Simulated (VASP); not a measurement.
# AgPdO2 (Pmmm) in VASP: single point with PBEsol

Aim: the single point of AgPdO2 with PBEsol.

Everything below comes from runs of VASP 6.6.1. Logs are shortened: lines on timing, memory, paths and dates and some standing lists are left out, and cuts for length are marked.

**1. The cell of the first run**

The structure is orthorhombic, space group Pmmm (No. 47). The conventional cell has a = 3.005 Å, b = 3.347 Å, c = 5.423 Å, α = 90.00°, β = 90.00°, γ = 90.00°. Within 3.1 Å of Ag (site symmetry mmm) lie 4 O at 2.17 Å and 2 Ag at 3.00 Å. Within 2.7 Å of Pd (site symmetry mmm) lie 4 O at 2.01 Å. O (site symmetry mm2) has 2 Pd at 2.01 Å and 2 Ag at 2.17 Å and 2 O at 2.67 to 2.75 Å within 2.8 Å.

**2. Single point, PBEsol**

File INCAR:

```
PREC     = Accurate       # precision mode
ENCUT    = 600            # plane-wave cutoff, eV
EDIFF    = 1E-6           # SCF threshold, eV
ISMEAR   = -1             # smearing method
SIGMA    = 0.1            # smearing width, eV
LREAL    = False          # projectors in reciprocal space
LASPH    = True           # aspherical terms in the spheres
NELM     = 120            # most SCF steps
ALGO     = Normal         # electronic algorithm
ISIF     = 2              # what is computed and relaxed
LWAVE    = False          # write WAVECAR
LCHARG   = False          # write CHGCAR
GGA      = PS             # functional
NBANDS   = 24             # bands
GGA_COMPAT= False
```

File KPOINTS:

```
regular mesh
0
Gamma
  9 8 5
```

File POSCAR:

```
AgPdO2
1.0
    3.0045100000      0.0000000000      0.0000000000
    0.0000000000      3.3471710000      0.0000000000
    0.0000000000      0.0000000000      5.4231400000
Ag Pd O
1 1 2
Direct
    0.5000000000      0.5000000000      0.5000000000
    0.0000000000      0.0000000000      0.0000000000
    0.5000000000      0.0000000000      0.2460430000
    0.5000000000      0.0000000000      0.7539570000
```

Potentials or basis: VASP PAW PBE potentials, release 64 (Ag, Pd, O).

Command:

```sh
$ cat potpaw_PBE.64/Ag/POTCAR potpaw_PBE.64/Pd/POTCAR potpaw_PBE.64/O/POTCAR > POTCAR
$ mpirun -np 1 vasp_std > vasp.out
```

OUTCAR:

```text
PREC = Accurate
   ENCUT = 600
   EDIFF = 1E-6
   ISMEAR = -1
   LREAL = False
   LASPH = True
   NELM = 120
   ISIF = 2
   GGA = PS

 ion  position               nearest neighbor table
   1  0.500  0.500  0.500-   3 2.17   4 2.17   3 2.17   4 2.17   2 3.52   2 3.52   2 3.52   2 3.52
                             2 3.52   2 3.52   2 3.52   2 3.52
   2  0.000  0.000  0.000-   3 2.01   4 2.01   3 2.01   4 2.01   1 3.52   1 3.52   1 3.52   1 3.52
                             1 3.52   1 3.52   1 3.52   1 3.52
   3  0.500  0.000  0.246-   2 2.01   2 2.01   1 2.17   1 2.17
   4  0.500  0.000  0.754-   2 2.01   2 2.01   1 2.17   1 2.17

  LATTYP: Found a simple orthorhombic cell.
 ALAT       =     3.0045100000
 B/A-ratio  =     1.1140488799
 C/A-ratio  =     1.8049998169

  Lattice vectors:

 A1 = (   3.0045100000,   0.0000000000,   0.0000000000)
 A2 = (   0.0000000000,   3.3471710000,   0.0000000000)
 A3 = (   0.0000000000,   0.0000000000,   5.4231400000)

Analysis of symmetry for initial positions (statically):
=====================================================================
 Subroutine PRICEL returns:
 Original cell was already a primitive cell.

 Routine SETGRP: Setting up the symmetry group for a
 simple orthorhombic supercell.

 Subroutine GETGRP returns: Found  8 space group operations
 (whereof  8 operations were pure point group operations)
 out of a pool of  8 trial point group operations.

The static configuration has the point symmetry D_2h.

Analysis of symmetry for dynamics (positions and initial velocities):
=====================================================================
 Subroutine PRICEL returns:
 Original cell was already a primitive cell.

 Routine SETGRP: Setting up the symmetry group for a
 simple orthorhombic supercell.

 Subroutine GETGRP returns: Found  8 space group operations
 (whereof  8 operations were pure point group operations)
 out of a pool of  8 trial point group operations.

The dynamic configuration has the point symmetry D_2h.

 Subroutine INISYM returns: Found  8 space group operations
 (whereof  8 operations are pure point group operations),
 and found     1 'primitive' translations

----------------------------------------------------------------------------------------

                                     Primitive cell

  volume of cell :      54.5384

  direct lattice vectors                    reciprocal lattice vectors
     3.004510000  0.000000000  0.000000000     0.332832974  0.000000000  0.000000000
     0.000000000  3.347171000  0.000000000     0.000000000  0.298759759  0.000000000
     0.000000000  0.000000000  5.423140000     0.000000000  0.000000000  0.184395018

  length of vectors
     3.004510000  3.347171000  5.423140000     0.332832974  0.298759759  0.184395018

  position of ions in fractional coordinates (direct lattice)
     0.500000000  0.500000000  0.500000000
     0.000000000  0.000000000  0.000000000
     0.500000000  0.000000000  0.246043000
     0.500000000  0.000000000  0.753957000

  ion indices of the primitive-cell ions
   primitive index   ion index
                 1           1
                 2           2
                 3           3
                 4           4

----------------------------------------------------------------------------------------

 KPOINTS: regular mesh

Automatic generation of k-mesh.
 Grid dimensions read from file:
 generate k-points for:    9    8    5

 Generating k-lattice:

  Cartesian coordinates                     Fractional coordinates (reciprocal lattice)
     0.036981442  0.000000000  0.000000000     0.111111111  0.000000000  0.000000000
     0.000000000  0.037344970  0.000000000     0.000000000  0.125000000  0.000000000
     0.000000000  0.000000000  0.036879004     0.000000000  0.000000000  0.200000000

  Length of vectors
     0.036981442  0.037344970  0.036879004

  Shift w.r.t. Gamma in fractional coordinates (k-lattice)
     0.000000000  0.000000000  0.000000000

 Subroutine IBZKPT returns following result:
 ===========================================

 Found     75 irreducible k-points:

 Following reciprocal coordinates:
            Coordinates               Weight
  0.000000  0.000000  0.000000      1.000000
  0.111111  0.000000  0.000000      2.000000
  0.222222  0.000000  0.000000      2.000000
  0.333333  0.000000  0.000000      2.000000
  0.444444  0.000000  0.000000      2.000000
  0.000000  0.125000  0.000000      2.000000
[... 16 lines left out ...]
  0.222222  0.500000  0.000000      2.000000
  0.333333  0.500000  0.000000      2.000000
 [... further k-points ...]
   k-points           NKPTS =     75   k-points in BZ     NKDIM =     75   number of bands    NBANDS=     24
   number of dos      NEDOS =    301   number of ions     NIONS =      4
   total plane-waves  NPLWV =  32256
   dimension x,y,z NGX =    24 NGY =   28 NGZ =   48
   dimension x,y,z NGXF=    48 NGYF=   56 NGZF=   96
   ions per type =               1   1   2
   NGX,Y,Z   is equivalent  to a cutoff of  13.28, 13.91, 14.71 a.u.
   NGXF,Y,Z  is equivalent  to a cutoff of  26.56, 27.81, 29.43 a.u.
 SYSTEM =  unknown system
   PREC   = accura    normal or accurate (medium, high low for compatibility)
   ISTART =      0    job   : 0-new  1-cont  2-samecut
   ICHARG =      2    charge: 1-file 2-atom 10-const
   ISPIN  =      1    spin polarized calculation?
   LNONCOLLINEAR =      F non collinear calculations
   LSORBIT =      F    spin-orbit coupling
   LASPH  =      T    aspherical Exc in radial PAW
   ENCUT  =  600.0 eV  44.10 Ry    6.64 a.u.   6.00  6.69 10.83*2*pi/ulx,y,z
   NELM   =    120;   NELMIN=  2; NELMDL= -5     # of ELM steps
   EDIFF  = 0.1E-05   stopping-criterion for ELM
   LREAL  =      F    real-space projection
   EDIFFG = 0.1E-04   stopping-criterion for IOM
   NSW    =      0    number of steps for IOM
   IBRION =     -1    ionic relax: 0-MD 1-quasi-New 2-CG
   NFREE  =      0    steps in history (QN), initial steepest desc. (CG)
   ISIF   =      2    stress and relaxation
   ISYM   =      2    0-nonsym 1-usesym 2-fastsym
   POTIM  = 0.5000    time-step for ionic-motion
   TEBEG  =    0.0;   TEEND  =   0.0 temperature during run
   PSTRESS=    0.0 pullay stress
   NELECT =      33.0000    total number of electrons
   NUPDOWN=      -1.0000    fix difference up-down
   EMIN   =  10.00;   EMAX   =-10.00  energy-range for DOS
   EFERMI =   0.00;   METHOD = LEGACY
   ISMEAR =    -1;   SIGMA  =   0.10  broadening in eV -4-tet -1-fermi 0-gaus
   EFERMI_NEDOS =   21; number of points for ismear=-14 and -15
   IALGO  =     38    algorithm
   IMIX   =      4    mixing-type and parameters
     AMIX     =   0.40;   BMIX     =  1.00
     AMIX_MAG =   1.60;   BMIX_MAG =  1.00
  volume/ion in A,a.u.               =      13.63        92.01
  Fermi-wavevector in a.u.,A,eV,Ry     =   1.384667  2.616641 26.086488  1.917303
  Thomas-Fermi vector in A             =   2.509150
   LORBIT       =      0    0 simple, 1 ext, 2 COOP (PROOUT), +10 PAW based schemes
   GGA     = PS    functional components
   LHFCALC =     F    Hartree Fock is set to
   AEXX    =    0.0000 exact exchange contribution
   IVDW    =     0    specifies the selected vdW correction
   LEPSILON=     F    determine dielectric tensor
   LRPA    =     F    only Hartree local field effects (RPA)
 non-spin polarized calculation
  energy-cutoff  :      600.00
  volume of cell :       54.54
 maximum number of plane-waves:      1844
   NGX = 13   NGY = 13   NGZ = 21

 number of electron      32.9999993 magnetization

 Free energy of the ion-electron system (eV)
  ---------------------------------------------------
  ext. energy  EPLUGINS =         0.00000000
  ---------------------------------------------------
  free energy    TOTEN  =       -21.06195946 eV

  energy without entropy =      -21.00639117  energy(sigma->0) =      -21.03417531

 E-fermi :   5.4770     XC(G=0): -11.4748

 val. band max:        5.4473918205   @ k =   0.0000   0.3750   0.0000
 cond. band min:       5.5147743232   @ k =   0.1111   0.5000   0.2000
 fundamental gap:      0.0673825028
 Fermi energy:         5.4770344232

 k-point     1 :       0.0000    0.0000    0.0000
  band No.  band energies     occupation
      1     -13.8276      2.00000
      2     -12.6910      2.00000
      3      -2.5507      2.00000
      4      -0.9742      2.00000
      5      -0.8345      2.00000
      6       0.6684      2.00000
[... 16 lines left out ...]
     23      18.6842      0.00000
     24      19.1471      0.00000

 k-point     2 :       0.1111    0.0000    0.0000
  band No.  band energies     occupation
      1     -13.7537      2.00000
      2     -12.7234      2.00000
      3      -2.3989      2.00000
      4      -0.9516      2.00000
      5      -0.7884      2.00000
      6       0.6866      2.00000
[... 16 lines left out ...]
     23      18.3474      0.00000
     24      19.2046      0.00000

 k-point     3 :       0.2222    0.0000    0.0000
  band No.  band energies     occupation
      1     -13.5609      2.00000
      2     -12.8051      2.00000
      3      -1.9982      2.00000
      4      -0.8373      2.00000
      5      -0.6675      2.00000
      6       0.1713      2.00000
[... 16 lines left out ...]
     23      18.5052      0.00000
     24      18.9916      0.00000

 k-point     4 :       0.3333    0.0000    0.0000
  band No.  band energies     occupation
      1     -13.3308      2.00000
      2     -12.8975      2.00000
      3      -1.5144      2.00000
      4      -0.6350      2.00000
      5      -0.5668      2.00000
      6      -0.5224      2.00000
[... 16 lines left out ...]
     23      17.3050      0.00000
     24      18.5815      0.00000

 k-point     5 :       0.4444    0.0000    0.0000
  band No.  band energies     occupation
      1     -13.1737      2.00000
      2     -12.9575      2.00000
      3      -1.1958      2.00000
      4      -1.1207      2.00000
      5      -0.4228      2.00000
      6      -0.1799      2.00000
[... 451 lines left out ...]
 k-point    22 :       0.1111    0.5000    0.0000
  band No.  band energies     occupation
      1     -13.4640      2.00000
      2     -12.7952      2.00000
      3      -1.4932      2.00000
      4      -0.9053      2.00000
      5      -0.8478      2.00000
      6       0.1374      2.00000
[... 16 lines left out ...]
     23      17.0938      0.00000
     24      17.5374      0.00000

 k-point    23 :       0.2222    0.5000    0.0000
  band No.  band energies     occupation
      1     -13.2742      2.00000
      2     -12.8758      2.00000
      3      -0.9857      2.00000
      4      -0.9610      2.00000
      5      -0.8694      2.00000
      6      -0.0937      2.00000
[... 16 lines left out ...]
     23      16.9780      0.00000
     24      17.4851      0.00000

 k-point    24 :       0.3333    0.5000    0.0000
  band No.  band energies     occupation
      1     -13.0478      2.00000
      2     -12.9669      2.00000
      3      -1.0356      2.00000
      4      -0.9266      2.00000
      5      -0.7503      2.00000
      6      -0.2653      2.00000
[... 16 lines left out ...]
     23      16.2971      0.00000
     24      16.7934      0.00000

 [... further k-points ...]
[... 5 lines left out ...]
  --------------------------------------------------------------------------------------
  -------------------------------------------------------------------------------------
  Total       -1.0862268     -0.7867519     -1.2066881     -0.0000000      0.0000000      0.0000000
  in kB      -31.9101406    -23.1124527    -35.4489382     -0.0000000      0.0000000      0.0000000
  external PRESSURE =     -30.1571772 kB  Pullay stress =       0.0000000 kB

 VOLUME and BASIS-vectors are now :
 -----------------------------------------------------------------------------
  energy-cutoff  :      600.00
  volume of cell :       54.54
      direct lattice vectors                 reciprocal lattice vectors
     3.004510000  0.000000000  0.000000000     0.332832974  0.000000000  0.000000000
     0.000000000  3.347171000  0.000000000     0.000000000  0.298759759  0.000000000
     0.000000000  0.000000000  5.423140000     0.000000000  0.000000000  0.184395018

 POSITION                                       TOTAL-FORCE (eV/Angst)
 -----------------------------------------------------------------------------------
      1.50225      1.67359      2.71157         0.000000     -0.000000     -0.000000
      0.00000      0.00000      0.00000         0.000000     -0.000000     -0.000000
      1.50225      0.00000      1.33433         0.000000      0.000000     -0.111290
      1.50225      0.00000      4.08881         0.000000     -0.000000      0.111290
 -----------------------------------------------------------------------------------
    total drift:                                0.000000      0.000000     -0.000000

  FREE ENERGIE OF THE ION-ELECTRON SYSTEM (eV)
  ---------------------------------------------------
  free  energy   TOTEN  =       -21.0619594583 eV

  energy  without entropy=      -21.0063911708  energy(sigma->0) =      -21.03417531
```

Run time: 62 s. Hardware: 1 thread of Intel Xeon (Emerald Rapids), shared host; peak memory 0.26 GiB.

What came out:

| Property | Result |
| --- | --- |
| Free energy | -21.0620 eV |
| Pressure | -3.0 GPa |
| Largest force | 0.111 eV/Å |
| Band gap on the k mesh | zero (an odd number of electrons rules out a gap without spin polarisation) |

Forces on the atoms (eV/Å):
```
Ag   0.000  0.000  0.000
Pd   0.000  0.000  0.000
O    0.000  0.000 -0.111
O    0.000  0.000  0.111
```

Levels at points of the mesh, in eV from the Fermi level:
| k point | band 13 | band 14 | band 15 | band 16 | band 17 | band 18 | band 19 | band 20 |
| --- | --- | --- | --- | --- | --- | --- | --- | --- |
| (0.00, 0.00, 0.00) | -2.68 | -2.23 | -1.72 | -1.23 | 0.97 | 1.38 | 2.31 | 5.20 |
| (0.00, 0.50, 0.00) | -2.03 | -1.97 | -0.78 | -0.42 | -0.31 | 2.18 | 4.46 | 4.81 |

Caveat: the cell stands under tension; the PAW data sets were made with another functional, which shifts forces and pressure a little; an odd number of electrons without spin polarisation forces a metal; a magnetic or distorted state may lie lower.

The gap in the log of VASP goes by the Fermi energy; the results here count the filled bands.